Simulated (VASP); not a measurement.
# OsRu (P-6m2) in VASP: a series of runs

One crystal, OsRu, is run at these levels: PBE; tasks: single point, relaxation of cell and atoms.

Program: VASP 6.6.1. These are calculated values, not measurements. Logs are shortened: lines on timing, memory, paths and dates and some standing lists are left out, and cuts for length are marked.

## 1. Starting point

The structure is hexagonal, space group P-6m2 (No. 187). Conventional cell: a = 2.741 Å, b = 2.741 Å, c = 4.312 Å, α = 90.00°, β = 90.00°, γ = 120.00°. Ru (site symmetry -6m2) has 6 Os at 2.67 Å and 6 Ru at 2.74 Å as nearest neighbours. Os (site symmetry -6m2) has 6 Ru at 2.67 Å and 6 Os at 2.74 Å as nearest neighbours.

The cell comes from a database or a generator and needn't be the stable form of this composition.

## 2. Single point, PBE

The input, INCAR:

```
SYSTEM = OsRu
  PREC = Accurate
  ENCUT = 520
  EDIFF = 1E-6
  ISMEAR = 0
  SIGMA = 0.1
  LREAL = .False.
  LASPH = .True.
  NELM = 100
  ALGO = Normal
  ISIF = 2
  LWAVE = .False.
  LCHARG = .True.
  GGA = PE
  LELF = .True.
  LVHAR = .True.
  NBANDS = 18
```

The input, KPOINTS:

```
Automatic mesh
0
Gamma
  9 9 4
  0 0 0
```

The input, POSCAR:

```
OsRu
1.0
    2.7411554605      0.0000000000      0.0000000000
   -1.3705777303      2.3739102645      0.0000000000
    0.0000000000      0.0000000000      4.3118832751
Ru Os
1 1
Direct
    0.3333333333      0.6666666667      0.0000000000
    0.6666666667      0.3333333333      0.5000000000
```

Potentials or basis: VASP PAW PBE potentials, release 64 (Ru_pv, Os).

On the command line:

```
cat potpaw_PBE.64/Ru_pv/POTCAR potpaw_PBE.64/Os/POTCAR > POTCAR
mpirun -np 1 vasp_std > vasp.out
```

OUTCAR:

```text
SYSTEM = OsRu
   PREC = Accurate
   ENCUT = 520
   EDIFF = 1E-6
   ISMEAR = 0
   LREAL = .False.
   LASPH = .True.
   NELM = 100
   ISIF = 2
   GGA = PE

 ion  position               nearest neighbor table
   1  0.333  0.667  0.000-   2 2.67   2 2.67   2 2.67   2 2.67   2 2.67   2 2.67
   2  0.667  0.333  0.500-   1 2.67   1 2.67   1 2.67   1 2.67   1 2.67   1 2.67

  LATTYP: Found a hexagonal cell.
 ALAT       =     2.7411554605
 C/A-ratio  =     1.5730166848

  Lattice vectors:

 A1 = (   2.7411554605,   0.0000000000,   0.0000000000)
 A2 = (  -1.3705777303,   2.3739102645,   0.0000000000)
 A3 = (   0.0000000000,   0.0000000000,   4.3118832751)

Analysis of symmetry for initial positions (statically):
=====================================================================
 Subroutine PRICEL returns:
 Original cell was already a primitive cell.

 Routine SETGRP: Setting up the symmetry group for a
 hexagonal supercell.

 Subroutine GETGRP returns: Found 12 space group operations
 (whereof 12 operations were pure point group operations)
 out of a pool of 24 trial point group operations.

The static configuration has the point symmetry D_3h.

Analysis of symmetry for dynamics (positions and initial velocities):
=====================================================================
 Subroutine PRICEL returns:
 Original cell was already a primitive cell.

 Routine SETGRP: Setting up the symmetry group for a
 hexagonal supercell.

 Subroutine GETGRP returns: Found 12 space group operations
 (whereof 12 operations were pure point group operations)
 out of a pool of 24 trial point group operations.

The dynamic configuration has the point symmetry D_3h.

 Subroutine INISYM returns: Found 12 space group operations
 (whereof 12 operations are pure point group operations),
 and found     1 'primitive' translations

----------------------------------------------------------------------------------------

                                     Primitive cell

  volume of cell :      28.0585

  direct lattice vectors                    reciprocal lattice vectors
     2.741155460  0.000000000  0.000000000     0.364809663  0.210622957  0.000000000
    -1.370577730  2.373910265  0.000000000     0.000000000  0.421245914  0.000000000
     0.000000000  0.000000000  4.311883275     0.000000000  0.000000000  0.231917224

  length of vectors
     2.741155460  2.741155461  4.311883275     0.421245914  0.421245914  0.231917224

[... 78 lines left out ...]
   ENCUT  =  520.0 eV  38.22 Ry    6.18 a.u.   5.10  5.10  8.02*2*pi/ulx,y,z
   NELM   =    100;   NELMIN=  2; NELMDL= -5     # of ELM steps
   EDIFF  = 0.1E-05   stopping-criterion for ELM
   LREAL  =      F    real-space projection
   EDIFFG = 0.1E-04   stopping-criterion for IOM
   NSW    =      0    number of steps for IOM
   IBRION =     -1    ionic relax: 0-MD 1-quasi-New 2-CG
   NFREE  =      0    steps in history (QN), initial steepest desc. (CG)
   ISIF   =      2    stress and relaxation
   ISYM   =      2    0-nonsym 1-usesym 2-fastsym
   POTIM  = 0.5000    time-step for ionic-motion
   TEBEG  =    0.0;   TEEND  =   0.0 temperature during run
   PSTRESS=    0.0 pullay stress
   NELECT =      22.0000    total number of electrons
   NUPDOWN=      -1.0000    fix difference up-down
   EMIN   =  10.00;   EMAX   =-10.00  energy-range for DOS
   EFERMI =   0.00;   METHOD = LEGACY
   ISMEAR =     0;   SIGMA  =   0.10  broadening in eV -4-tet -1-fermi 0-gaus
   EFERMI_NEDOS =   21; number of points for ismear=-14 and -15
   IALGO  =     38    algorithm
   IMIX   =      4    mixing-type and parameters
     AMIX     =   0.40;   BMIX     =  1.00
     AMIX_MAG =   1.60;   BMIX_MAG =  1.00
  volume/ion in A,a.u.               =      14.03        94.67
  Fermi-wavevector in a.u.,A,eV,Ry     =   1.509596  2.852723 31.006046  2.278880
  Thomas-Fermi vector in A             =   2.619897
   LORBIT       =      0    0 simple, 1 ext, 2 COOP (PROOUT), +10 PAW based schemes
   GGA     = PE    functional components
   LHFCALC =     F    Hartree Fock is set to
   AEXX    =    0.0000 exact exchange contribution
   IVDW    =     0    specifies the selected vdW correction
   LEPSILON=     F    determine dielectric tensor
   LRPA    =     F    only Hartree local field effects (RPA)
 non-spin polarized calculation
 Gauss-broadening in eV      SIGMA  =   0.10
  energy-cutoff  :      520.00
  volume of cell :       28.06
 maximum number of plane-waves:       768
   NGX = 11   NGY = 11   NGZ = 17

 number of electron      22.0000005 magnetization

 Free energy of the ion-electron system (eV)
  ---------------------------------------------------
  ext. energy  EPLUGINS =         0.00000000
  ---------------------------------------------------
  free energy    TOTEN  =       -20.50367820 eV

  energy without entropy =      -20.49883919  energy(sigma->0) =      -20.50125869

 E-fermi :  10.9622     XC(G=0): -13.9854

 val. band max:       10.8265950739   @ k =   0.3333   0.0000   0.2500
 cond. band min:      10.9798599238   @ k =   0.3333   0.0000   0.0000
 fundamental gap:      0.1532648499
 Fermi energy:        10.9621785647

 k-point     1 :       0.0000    0.0000    0.0000
  band No.  band energies     occupation
      1     -32.3397      2.00000
      2     -31.8786      2.00000
      3     -31.8786      2.00000
      4       1.2207      2.00000
      5       4.1820      2.00000
      6       8.0568      2.00000
[... 481 lines left out ...]
      5       5.8575      2.00000
      6       5.8980      2.00000
[... 10 lines left out ...]
     17      21.2015      0.00000
     18      22.1422      0.00000

 [... further k-points ...]

------------------------ aborting loop because EDIFF is reached ----------------------------------------

  FORCE on cell =-STRESS in cart. coord.  units (eV):
  Direction    XX          YY          ZZ          XY          YZ          ZX
  --------------------------------------------------------------------------------------
  -------------------------------------------------------------------------------------
  Total       -0.0527792     -0.0527792     -0.0161989      0.0000000      0.0000000      0.0000000
  in kB       -3.0137612     -3.0137612     -0.9249750      0.0000000      0.0000000      0.0000000
  external PRESSURE =      -2.3174991 kB  Pullay stress =       0.0000000 kB

 VOLUME and BASIS-vectors are now :
 -----------------------------------------------------------------------------
  energy-cutoff  :      520.00
  volume of cell :       28.06
      direct lattice vectors                 reciprocal lattice vectors
     2.741155460  0.000000000  0.000000000     0.364809663  0.210622957  0.000000000
    -1.370577730  2.373910265  0.000000000     0.000000000  0.421245914  0.000000000
     0.000000000  0.000000000  4.311883275     0.000000000  0.000000000  0.231917224

 POSITION                                       TOTAL-FORCE (eV/Angst)
 -----------------------------------------------------------------------------------
     -0.00000      1.58261      0.00000         0.000000     -0.000000      0.000000
      1.37058      0.79130      2.15594        -0.000000      0.000000      0.000000
 -----------------------------------------------------------------------------------
    total drift:                               -0.000000      0.000000     -0.000000

  FREE ENERGIE OF THE ION-ELECTRON SYSTEM (eV)
  ---------------------------------------------------
  free  energy   TOTEN  =       -20.5036782025 eV

  energy  without entropy=      -20.4988391873  energy(sigma->0) =      -20.50125869
```

It took 9.1 s on 1 thread of AMD EPYC 9R45 (Zen 5), shared host; peak memory 0.12 GiB.

What came out:

- Free energy: -20.5037 eV
- Pressure: -0.2 GPa
- Band gap on the k mesh: none (metal or under the smearing width)

Caveat: the k mesh is coarse (spacing up to 0.36 Å⁻¹), so the values aren't converged. The run has no spin-orbit coupling, so splittings on Os are missing.

## 3. Relaxation of cell and atoms, PBE

This run uses another cell than the first one, of 13.85 Å³/atom, 0.987 times its volume.

The input, INCAR:

```
SYSTEM = OsRu
PREC     = Accurate       ! precision mode
ENCUT    = 600            ! plane-wave cutoff, eV
EDIFF    = 1E-7           ! SCF threshold, eV
ISMEAR   = 0              ! smearing method
SIGMA    = 0.1            ! smearing width, eV
LREAL    = .False.        ! projectors in reciprocal space
LASPH    = .True.         ! aspherical terms in the spheres
NELM     = 100            ! most SCF steps
ALGO     = Normal         ! electronic algorithm
ISIF     = 3              ! what is computed and relaxed
LWAVE    = .False.        ! write WAVECAR
LCHARG   = .False.        ! write CHGCAR
GGA      = PE             ! functional
IBRION   = 2              ! ionic algorithm
NSW      = 60             ! ionic steps
EDIFFG   = -0.04          ! ionic threshold
```

The input, KPOINTS:

```
regular mesh
0
Gamma
  9 9 4
  0 0 0
```

The input, POSCAR:

```
OsRu
1.0
    2.7270100000      0.0000000000      0.0000000000
   -1.3635050000      2.3616600000      0.0000000000
    0.0000000000      0.0000000000      4.3003200000
Ru Os
1 1
Direct
    0.3333330000      0.6666670000      0.0000000000
    0.6666670000      0.3333330000      0.5000000000
```

Potentials or basis: VASP PAW PBE potentials, release 64 (Ru_pv, Os).

On the command line:

```
cat potpaw_PBE.64/Ru_pv/POTCAR potpaw_PBE.64/Os/POTCAR > POTCAR
mpirun -np 1 vasp_std > vasp.out
```

Run time: 49 s. Hardware: 1 thread of AMD EPYC 9R45 (Zen 5), shared host; peak memory 0.14 GiB.

Results (log left out):

```
Free energy                            : -20.5045 eV
Relaxed volume                         : 14.02 Å³/atom
Relaxed cell                           : a = 2.740 Å, b = 2.740 Å, c = 4.312 Å, α = 90.00°, β = 90.00°, γ = 120.00°
Space group after relaxing (to 0.05 Å) : P-6m2 (No. 187)
Energy gained by relaxing              : 2.5 meV/atom
Ionic steps                            : 6
Pressure after relaxing                : 0.0 GPa
Band gap on the k mesh                 : none (metal or under the smearing width)
```

Step by step:
```
step  energy change (eV)  largest force (eV/Å)  pressure (GPa)  volume (Å³)
   1              0.0000                0.0000            4.64        27.70
   2              0.0561                0.0000          -14.51        29.33
   3             -0.0050                0.0000           -0.11        28.05
   4             -0.0050                0.0000           -0.02        28.04
   5             -0.0050                0.0000            0.05        28.04
   6             -0.0051                0.0000            0.02        28.04
```

Final structure:
```cif
data_structure
_symmetry_space_group_name_H-M 'P 1'
_symmetry_Int_Tables_number 1
_cell_length_a 2.7403
_cell_length_b 2.7403
_cell_length_c 4.3122
_cell_angle_alpha 90.000
_cell_angle_beta 90.000
_cell_angle_gamma 120.000
_cell_volume 28.04
loop_
_atom_site_label
_atom_site_type_symbol
_atom_site_fract_x
_atom_site_fract_y
_atom_site_fract_z
_atom_site_occupancy
Ru1 Ru 0.33333 0.66667 0.00000 1
Os1 Os 0.66667 0.33333 0.50000 1
```

Levels at points of the mesh, in eV from the Fermi level:
| k point | band 9 | band 10 | band 11 | band 12 | band 13 | band 14 |
| --- | --- | --- | --- | --- | --- | --- |
| (0.00, 0.00, 0.00) | -2.13 | -2.13 | -1.63 | -1.63 | 0.56 | 1.27 |
| (0.00, 0.00, 0.50) | -3.14 | -2.95 | -2.95 | 0.31 | 0.31 | 0.80 |

Caveat: the k mesh is coarse (spacing up to 0.37 Å⁻¹), so the values aren't converged. Spin-orbit coupling is left out, which matters for the levels of Os.

## 4. Single point, PBE

This run uses another cell than the first one, of 13.85 Å³/atom, 0.987 times its volume.

The input, INCAR:

```
PREC = Accurate ; ENCUT = 520
EDIFF = 1E-6 ; ISMEAR = 0
SIGMA = 0.1 ; LREAL = False
LASPH = True ; NELM = 100
ALGO = Normal ; ISIF = 2
LWAVE = False ; LCHARG = True
GGA = PE ; LELF = True
LVHAR = True ; NBANDS = 18
```

The input, KPOINTS:

```
Automatic mesh
0
Gamma
  9 9 4
```

POSCAR is that of step 3.

Potentials or basis: VASP PAW PBE potentials, release 64 (Ru_pv, Os).

On the command line:

```
cat potpaw_PBE.64/Ru_pv/POTCAR potpaw_PBE.64/Os/POTCAR > POTCAR
mpirun -np 1 vasp_std > vasp.out
```

OUTCAR:

```text
PREC = Accurate
   ENCUT = 520
   EDIFF = 1E-6
   ISMEAR = 0
   LREAL = False
   LASPH = True
   NELM = 100
   ISIF = 2
   GGA = PE

 ion  position               nearest neighbor table
   1  0.333  0.667  0.000-   2 2.66   2 2.66   2 2.66   2 2.66   2 2.66   2 2.66
   2  0.667  0.333  0.500-   1 2.66   1 2.66   1 2.66   1 2.66   1 2.66   1 2.66

  LATTYP: Found a hexagonal cell.
 ALAT       =     2.7270100000
 C/A-ratio  =     1.5769359115

  Lattice vectors:

 A1 = (   2.7270100000,   0.0000000000,   0.0000000000)
 A2 = (  -1.3635050000,   2.3616600000,   0.0000000000)
 A3 = (   0.0000000000,   0.0000000000,   4.3003200000)

Analysis of symmetry for initial positions (statically):
=====================================================================
 Subroutine PRICEL returns:
 Original cell was already a primitive cell.

 Routine SETGRP: Setting up the symmetry group for a
 hexagonal supercell.

 Subroutine GETGRP returns: Found 12 space group operations
 (whereof 12 operations were pure point group operations)
 out of a pool of 24 trial point group operations.

The static configuration has the point symmetry D_3h.
[... 158 lines left out ...]
  free energy    TOTEN  =       -20.49844209 eV

  energy without entropy =      -20.49346522  energy(sigma->0) =      -20.49595366

 E-fermi :  11.1843     XC(G=0): -14.0636

 val. band max:       11.0518353274   @ k =   0.3333   0.0000   0.2500
 cond. band min:      11.2083618888   @ k =   0.3333   0.0000   0.0000
 fundamental gap:      0.1565265614
 Fermi energy:        11.1843320764

 k-point     1 :       0.0000    0.0000    0.0000
  band No.  band energies     occupation
      1     -32.1496      2.00000
      2     -31.6690      2.00000
      3     -31.6690      2.00000
      4       1.3308      2.00000
      5       4.2901      2.00000
      6       8.2202      2.00000
[... 481 lines left out ...]
      5       5.9928      2.00000
      6       6.0362      2.00000
[... 10 lines left out ...]
     17      21.4011      0.00000
     18      22.5124      0.00000

 [... further k-points ...]

------------------------ aborting loop because EDIFF is reached ----------------------------------------

  FORCE on cell =-STRESS in cart. coord.  units (eV):
  Direction    XX          YY          ZZ          XY          YZ          ZX
  --------------------------------------------------------------------------------------
  -------------------------------------------------------------------------------------
  Total        0.8481252      0.8481252      0.6821032     -0.0000000      0.0000000      0.0000000
  in kB       49.0643065     49.0643092     39.4598842     -0.0000000      0.0000000      0.0000000
  external PRESSURE =      45.8628333 kB  Pullay stress =       0.0000000 kB

 VOLUME and BASIS-vectors are now :
 -----------------------------------------------------------------------------
  energy-cutoff  :      520.00
  volume of cell :       27.70
      direct lattice vectors                 reciprocal lattice vectors
     2.727010000  0.000000000  0.000000000     0.366701992  0.211715488  0.000000000
    -1.363505000  2.361660000  0.000000000     0.000000000  0.423430977  0.000000000
     0.000000000  0.000000000  4.300320000     0.000000000  0.000000000  0.232540834

 POSITION                                       TOTAL-FORCE (eV/Angst)
 -----------------------------------------------------------------------------------
     -0.00000      1.57444      0.00000        -0.000000      0.000000      0.000000
      1.36351      0.78722      2.15016         0.000000      0.000000      0.000000
 -----------------------------------------------------------------------------------
    total drift:                                0.001212     -0.000700      0.000000

  FREE ENERGIE OF THE ION-ELECTRON SYSTEM (eV)
  ---------------------------------------------------
  free  energy   TOTEN  =       -20.4984420946 eV

  energy  without entropy=      -20.4934652192  energy(sigma->0) =      -20.49595366
```

stdout:

```text
POSCAR found type information on POSCAR RuOs
 POSCAR found :  2 types and       2 ions
 scaLAPACK will be used
 LDA part: xc-table for (Slater+PW92), standard interpolation
 POSCAR, INCAR and KPOINTS ok, starting setup
 FFT: planning ... GRIDC
 FFT: planning ... GRID_SOFT
 FFT: planning ... GRID
 WAVECAR not read
 entering main loop
```

Wall time 9.2 s (1 thread of AMD EPYC 9R45 (Zen 5), shared host); peak memory 0.12 GiB.

Results:

| Quantity | Value |
| --- | --- |
| Free energy | -20.4984 eV |
| Pressure | 4.6 GPa |
| Band gap on the k mesh | none (metal or under the smearing width) |

Caveat: the k mesh is coarse (spacing up to 0.37 Å⁻¹), so the values aren't converged. Spin-orbit coupling is left out, which matters for the levels of Os.

## 5. Summary

```csv
task,cell,cutoff (eV),gap on the mesh (eV),pressure (GPa)
single point,"P-6m2, 14.03 Å³/atom",520,none,-0.2
relaxation of cell and atoms,relaxed,600,none,0.0
single point,"P-6m2, 13.85 Å³/atom",520,none,4.6
```

Alike in all rows: level PBE; potentials or basis VASP PAW PBE potentials, release 64 (Ru_pv, Os); no spin polarisation; k mesh 9 × 9 × 4; smearing gaussian 0.1 eV; the mesh is coarse, so values aren't converged.

Caveats: all runs use coarse meshes.

Absolute energies hang on the potentials; compare differences alone.
